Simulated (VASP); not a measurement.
# LaNi2As2: structure and properties in VASP, part 2 of 15

Aim: relax LaNi2As2 with PBEsol + U, compute its properties on that cell and hold them against experiment. The start is a computed cell from the Materials Project.

VASP 6.6.1, plane waves and PAW; the level of theory is named at each step.

Still holding for the runs below: A U on the itinerant d states of such a compound is hard to justify; it moves the bands at the Fermi level.

So far. Step 2 (Magnetic start: ferromagnetic): The moments fall under 0.1 μB, and the mesh shows no gap.

### Step 3. Magnetic start: antiferromagnetic within the cell

This step: PBEsol, DFT+U (Ni d 4 eV), spin-polarised from an antiferromagnetic start; plane waves and PAW (La, Ni, As) (VASP 6.6.1).

Next, a pattern with opposite moments.

The input, INCAR:

```
SYSTEM = LaNi2As2
PREC = Accurate
ENCUT = 400
EDIFF = 1E-06
NELM = 150
ISMEAR = 1
SIGMA = 0.2
LREAL = .FALSE.
ALGO = Normal
GGA = PS
NBANDS = 29
ISPIN = 2
MAGMOM = 0 1 -1 0 0
LDAU = .TRUE.
LDAUTYPE = 2
LDAUL = -1 2 -1
LDAUU = 0 4 0
LDAUJ = 0 0 0
LDAUPRINT = 1
LASPH = .TRUE.
LMAXMIX = 6
AMIX = 0.2
BMIX = 1E-04
AMIX_MAG = 0.8
BMIX_MAG = 1E-04
LORBIT = 11
LWAVE = .FALSE.
LCHARG = .FALSE.
KPAR = 8
ISIF = 2
```

The input, POSCAR:

```
LaNi2As2
1.0
   -2.0553376152      2.0553376152      5.0182108307
    2.0553376152     -2.0553376152      5.0182108307
    2.0553376152      2.0553376152     -5.0182108307
La Ni As
1 2 2
Direct
    0.0000000000      0.0000000000      0.0000000000
    0.2500000000      0.7500000000      0.5000000000
    0.7500000000      0.2500000000      0.5000000000
    0.6381608600      0.6381608600      0.0000000000
    0.3618391400      0.3618391400      0.0000000000
```

The input, KPOINTS:

```
Automatic mesh
0
Gamma
8 8 8
0 0 0
```

PAW data sets: La, Ni and As (PBE family, release 64).

Started as:

```bash
$ mpirun -np 8 vasp_std
```

The log of the run:

```text
[banner, memory and clock lines left out]
running    8 mpi-ranks, on    1 nodes
 distrk:  each k-point on    1 cores,    8 groups
 distr:  one band on    1 cores,    1 groups

 POSCAR found type information on POSCAR LaNiAs
 POSCAR found :  3 types and       5 ions
 [... a notice as in an earlier step ...]

 [... a notice as in an earlier step ...]

 LDA part: xc-table for (Slater+PW92), standard interpolation
 POSCAR, INCAR and KPOINTS ok, starting setup
 FFT: planning ... GRIDC
 FFT: planning ... GRID_SOFT
 FFT: planning ... GRID
 WAVECAR not read
 entering main loop
       N       E                     dE             d eps       ncg     rms          rms(c)
DAV:   1     0.286902794283E+03    0.28690E+03   -0.13545E+04  7012   0.159E+03
DAV:   2     0.141575106687E+02   -0.27275E+03   -0.25492E+03  7331   0.295E+02
DAV:   3    -0.255151028687E+02   -0.39673E+02   -0.37218E+02  8561   0.132E+02
DAV:   4    -0.285135619955E+02   -0.29985E+01   -0.29509E+01 11813   0.376E+01
DAV:   5    -0.286382658782E+02   -0.12470E+00   -0.12446E+00 10705   0.681E+00    0.148E+01
DAV:   6    -0.283293158278E+02    0.30895E+00   -0.25066E+01 11308   0.562E+01    0.114E+01
DAV:   7    -0.275037116751E+02    0.82560E+00   -0.43420E+00  9871   0.308E+01    0.640E+00
DAV:   8    -0.277102838134E+02   -0.20657E+00   -0.35759E+00 12878   0.195E+01    0.471E+00
DAV:   9    -0.275354062943E+02    0.17488E+00   -0.99779E-01 11479   0.113E+01    0.155E+00
DAV:  10    -0.275298911465E+02    0.55151E-02   -0.15278E-01 12113   0.370E+00    0.963E-01
DAV:  11    -0.275338294457E+02   -0.39383E-02   -0.30594E-02 10263   0.201E+00    0.561E-01
DAV:  12    -0.275334607304E+02    0.36872E-03   -0.10040E-02 13377   0.113E+00    0.205E-01
DAV:  13    -0.275342830621E+02   -0.82233E-03   -0.65447E-03 13147   0.873E-01    0.123E-01
DAV:  14    -0.275344206734E+02   -0.13761E-03   -0.16179E-03 12200   0.391E-01    0.780E-02
DAV:  15    -0.275344608294E+02   -0.40156E-04   -0.18991E-04 12211   0.133E-01    0.602E-02
DAV:  16    -0.275345002346E+02   -0.39405E-04   -0.44671E-04 11754   0.270E-01    0.202E-02
DAV:  17    -0.275345056109E+02   -0.53763E-05   -0.83088E-05 11628   0.747E-02    0.164E-02
DAV:  18    -0.275345076601E+02   -0.20492E-05   -0.26021E-05 11785   0.488E-02    0.129E-02
DAV:  19    -0.275345082403E+02   -0.58017E-06   -0.68186E-06 11046   0.396E-02
   1 F= -.27534508E+02 E0= -.27535384E+02  d E =0.262823E-02  mag=     0.0000
```

The job ended after 83 s (8 MPI ranks of Intel Xeon Platinum 8259CL at 2.50GHz (Skylake/Cascade Lake), shared host; peak memory 3.3 GiB; 11 min of CPU time).

From OUTCAR (step 3):

```text
The static configuration has the point symmetry D_4h.

 Found     59 irreducible k-points:

   k-points           NKPTS =     59   k-points in BZ     NKDIM =     59   number of bands    NBANDS=     29

   NELECT =      41.0000    total number of electrons

atom =   2  type =  2  l = 2

 onsite density matrix

spin component  1

  0.9224  0.0000  0.0000  0.0000  0.0000
  0.0000  0.8632 -0.0000 -0.0000  0.0000
  0.0000 -0.0000  0.8763 -0.0000 -0.0000
  0.0000 -0.0000 -0.0000  0.8632 -0.0000
  0.0000  0.0000 -0.0000 -0.0000  0.8419

spin component  2

  0.9225  0.0000  0.0000  0.0000  0.0000
  0.0000  0.8634 -0.0000 -0.0000  0.0000
  0.0000 -0.0000  0.8765 -0.0000 -0.0000
  0.0000 -0.0000 -0.0000  0.8634 -0.0000
  0.0000  0.0000 -0.0000 -0.0000  0.8422

 occupancies and eigenvectors

  o =  0.8419  v =  0.0000 -0.0000 -0.0000  0.0000  1.0000  0.0000  0.0000  0.0000  0.0000  0.0000      0.0000  0.0000  0.0000  0.0000  0.0000  0.0000  0.0000  0.0000  0.0000  0.0000
  o =  0.8422  v =  0.0000  0.0000  0.0000  0.0000  0.0000  0.0000 -0.0000  0.0000  0.0000  1.0000      0.0000  0.0000  0.0000  0.0000  0.0000  0.0000  0.0000  0.0000  0.0000  0.0000
  o =  0.8632  v =  0.0000  0.6394 -0.0000  0.7688  0.0000  0.0000  0.0000  0.0000  0.0000  0.0000      0.0000  0.0000  0.0000  0.0000  0.0000  0.0000  0.0000  0.0000  0.0000  0.0000
  o =  0.8632  v =  0.0000 -0.7688  0.0000  0.6394 -0.0000  0.0000  0.0000  0.0000  0.0000  0.0000      0.0000  0.0000  0.0000  0.0000  0.0000  0.0000  0.0000  0.0000  0.0000  0.0000
  o =  0.8634  v =  0.0000  0.0000  0.0000  0.0000  0.0000  0.0000 -0.9680 -0.0000 -0.2511 -0.0000      0.0000  0.0000  0.0000  0.0000  0.0000  0.0000  0.0000  0.0000  0.0000  0.0000
  o =  0.8634  v =  0.0000  0.0000  0.0000  0.0000  0.0000  0.0000  0.2511 -0.0000 -0.9680  0.0000      0.0000  0.0000  0.0000  0.0000  0.0000  0.0000  0.0000  0.0000  0.0000  0.0000
  o =  0.8763  v =  0.0000  0.0000  1.0000 -0.0000  0.0000  0.0000  0.0000  0.0000  0.0000  0.0000      0.0000  0.0000  0.0000  0.0000  0.0000  0.0000  0.0000  0.0000  0.0000  0.0000
  o =  0.8765  v =  0.0000  0.0000  0.0000  0.0000  0.0000  0.0000 -0.0000  1.0000 -0.0000 -0.0000      0.0000  0.0000  0.0000  0.0000  0.0000  0.0000  0.0000  0.0000  0.0000  0.0000
  o =  0.9224  v =  1.0000  0.0000  0.0000  0.0000  0.0000  0.0000  0.0000  0.0000  0.0000  0.0000      0.0000  0.0000  0.0000  0.0000  0.0000  0.0000  0.0000  0.0000  0.0000  0.0000
  o =  0.9225  v =  0.0000  0.0000  0.0000  0.0000  0.0000  1.0000  0.0000  0.0000  0.0000  0.0000      0.0000  0.0000  0.0000  0.0000  0.0000  0.0000  0.0000  0.0000  0.0000  0.0000

atom =   3  type =  2  l = 2

 onsite density matrix

spin component  1

  0.9225  0.0000  0.0000  0.0000  0.0000
  0.0000  0.8634  0.0000 -0.0000  0.0000
  0.0000  0.0000  0.8765 -0.0000 -0.0000
  0.0000 -0.0000 -0.0000  0.8634 -0.0000
  0.0000  0.0000 -0.0000 -0.0000  0.8422

spin component  2

  0.9224  0.0000  0.0000  0.0000  0.0000
  0.0000  0.8632  0.0000 -0.0000  0.0000
  0.0000  0.0000  0.8763 -0.0000 -0.0000
  0.0000 -0.0000 -0.0000  0.8632 -0.0000
  0.0000  0.0000 -0.0000 -0.0000  0.8419

 occupancies and eigenvectors

  o =  0.8419  v =  0.0000  0.0000  0.0000  0.0000  0.0000  0.0000  0.0000  0.0000 -0.0000  1.0000      0.0000  0.0000  0.0000  0.0000  0.0000  0.0000  0.0000  0.0000  0.0000  0.0000
  o =  0.8422  v =  0.0000 -0.0000  0.0000  0.0000  1.0000  0.0000  0.0000  0.0000  0.0000  0.0000      0.0000  0.0000  0.0000  0.0000  0.0000  0.0000  0.0000  0.0000  0.0000  0.0000
  o =  0.8632  v =  0.0000  0.0000  0.0000  0.0000  0.0000  0.0000  0.9968  0.0000 -0.0795 -0.0000      0.0000  0.0000  0.0000  0.0000  0.0000  0.0000  0.0000  0.0000  0.0000  0.0000
  o =  0.8632  v =  0.0000  0.0000  0.0000  0.0000  0.0000  0.0000  0.0795 -0.0000  0.9968  0.0000      0.0000  0.0000  0.0000  0.0000  0.0000  0.0000  0.0000  0.0000  0.0000  0.0000
  o =  0.8634  v =  0.0000  0.9145  0.0000  0.4046  0.0000  0.0000  0.0000  0.0000  0.0000  0.0000      0.0000  0.0000  0.0000  0.0000  0.0000  0.0000  0.0000  0.0000  0.0000  0.0000
  o =  0.8634  v =  0.0000 -0.4046  0.0000  0.9145 -0.0000  0.0000  0.0000  0.0000  0.0000  0.0000      0.0000  0.0000  0.0000  0.0000  0.0000  0.0000  0.0000  0.0000  0.0000  0.0000
  o =  0.8763  v =  0.0000  0.0000  0.0000  0.0000  0.0000  0.0000 -0.0000  1.0000  0.0000 -0.0000      0.0000  0.0000  0.0000  0.0000  0.0000  0.0000  0.0000  0.0000  0.0000  0.0000
  o =  0.8765  v =  0.0000  0.0000  1.0000 -0.0000 -0.0000  0.0000  0.0000  0.0000  0.0000  0.0000      0.0000  0.0000  0.0000  0.0000  0.0000  0.0000  0.0000  0.0000  0.0000  0.0000
  o =  0.9224  v =  0.0000  0.0000  0.0000  0.0000  0.0000  1.0000  0.0000  0.0000  0.0000  0.0000      0.0000  0.0000  0.0000  0.0000  0.0000  0.0000  0.0000  0.0000  0.0000  0.0000
  o =  0.9225  v =  1.0000  0.0000  0.0000  0.0000  0.0000  0.0000  0.0000  0.0000  0.0000  0.0000      0.0000  0.0000  0.0000  0.0000  0.0000  0.0000  0.0000  0.0000  0.0000  0.0000

 E-fermi :   8.7640

 spin component 1
 k-point     1 :       0.0000    0.0000    0.0000
  band No.  band energies     occupation
    ...
     16       6.9923      1.00000
     17       6.9923      1.00000
     18       7.0382      1.00000
     19       7.3497      1.00000
     20       7.9997      1.00000
     21       9.3532     -0.00013
     22       9.3532     -0.00013
     23      10.4995     -0.00000
     24      11.1589     -0.00000
     25      11.2341     -0.00000
    ...

 k-point     2 :       0.1250    0.0000    0.0000
  band No.  band energies     occupation
    ...
     16       6.8776      1.00000
     17       6.9561      1.00000
     18       6.9637      1.00000
     19       7.5396      1.00000
     20       7.9604      1.00000
     21       9.1214     -0.01494
     22       9.4008     -0.00003
     23      10.7019     -0.00000
     24      11.1571     -0.00000
     25      11.2381     -0.00000
    ...

 k-point     3 :       0.2500    0.0000    0.0000
  band No.  band energies     occupation
    ...
     16       6.7520      1.00000
     17       6.7617      1.00000
     18       6.9703      1.00000
     19       7.8965      1.00000
     20       7.9287      1.00000
     21       8.8276      0.24538
     22       9.8758     -0.00000
     23      10.6926     -0.00000
     24      11.1494     -0.00000
     25      11.1648     -0.00000
    ...

 k-point     4 :       0.3750    0.0000   -0.0000
  band No.  band energies     occupation
    ...
     16       6.5353      1.00000
     17       6.6694      1.00000
     18       6.9941      1.00000
     19       8.0258      1.00000
     20       8.2534      1.00091
     21       9.0427     -0.03201
     22      10.0374     -0.00000
     23      10.5692     -0.00000
     24      10.9332     -0.00000
     25      11.1358     -0.00000
    ...

  Total       -2.0574149     -2.0574149     -2.6802208      0.0000000      0.0000000      0.0000000
  in kB      -38.8738214    -38.8738214    -50.6414257      0.0000000      0.0000000      0.0000000
  external PRESSURE =     -42.7963562 kB  Pullay stress =       0.0000000 kB

 POSITION                                       TOTAL-FORCE (eV/Angst)
 -----------------------------------------------------------------------------------
      0.00000      0.00000      0.00000        -0.000000     -0.000000      0.000000
      2.05534      0.00000      2.50911        -0.000000     -0.000000     -0.000000
      0.00000      2.05534      2.50911        -0.000000     -0.000000     -0.000000
      0.00000      0.00000      6.40485         0.000000      0.000000     -0.005674
      0.00000      0.00000      3.63157         0.000000      0.000000      0.005674
 -----------------------------------------------------------------------------------
    total drift:                                0.000000     -0.000000     -0.000000

  FREE ENERGIE OF THE ION-ELECTRON SYSTEM (eV)
  ---------------------------------------------------
  free  energy   TOTEN  =       -27.5345082403 eV

  energy  without entropy=      -27.5371364723  energy(sigma->0) =      -27.53538432

 total charge
# of ion       s       p       d       f       tot
--------------------------------------------------
    1        2.023   5.633   0.749   0.144   8.549
    2        0.430   0.480   8.699   0.000   9.609
    3        0.430   0.480   8.699   0.000   9.609
    4        1.207   1.519   0.082   0.000   2.807
    5        1.207   1.519   0.082   0.000   2.807
--------------------------------------------------
tot          5.297   9.630  18.311   0.144  33.382

 magnetization (x)
# of ion       s       p       d       f       tot
--------------------------------------------------
    1        0.000   0.000   0.000   0.000   0.000
    2       -0.000  -0.000  -0.000   0.000  -0.000
    3        0.000   0.000   0.000   0.000   0.000
    4        0.000   0.000   0.000   0.000   0.000
    5        0.000   0.000   0.000   0.000   0.000
--------------------------------------------------
tot          0.000   0.000   0.000   0.000   0.000

[... 7 parts as in an earlier step ...]

[... 4 further parts left out ...]
```

At this level the cell is under a tension of 4.3 GPa, so at these settings it is away from equilibrium.

Numbers from this step:

| Item | Value |
| --- | --- |
| SCF cycles | 19 |
| bands | 29 |
| pressure | -4.280 GPa |

The energy lies +0.0 meV an atom from the first pattern, and both runs end without moments, so a difference comes from cell, mesh or thresholds alone. The moments fall under 0.1 μB, and the mesh shows no gap.

(Part 2 of 15 ends here.)

[Lines on the potential files, build, host, timing and source positions are cut from VASP's logs without a mark.]

[Logs are printed without paths, hosts, clocks, repeated set-up lines and the standing remarks that a program may print on its own settings, such as how far it seeks lower states.]

[Hosts, paths, dates, database ids (printed as entryN), source tags and the programs' standing remarks are cut or masked in the printed files.]

[A measured line is paired with the nearest computed mode of its activity, which favours agreement.]

[In band tables of VASP the shares of atoms and orbitals are scaled to a sum of 1 inside the atoms' spheres.]
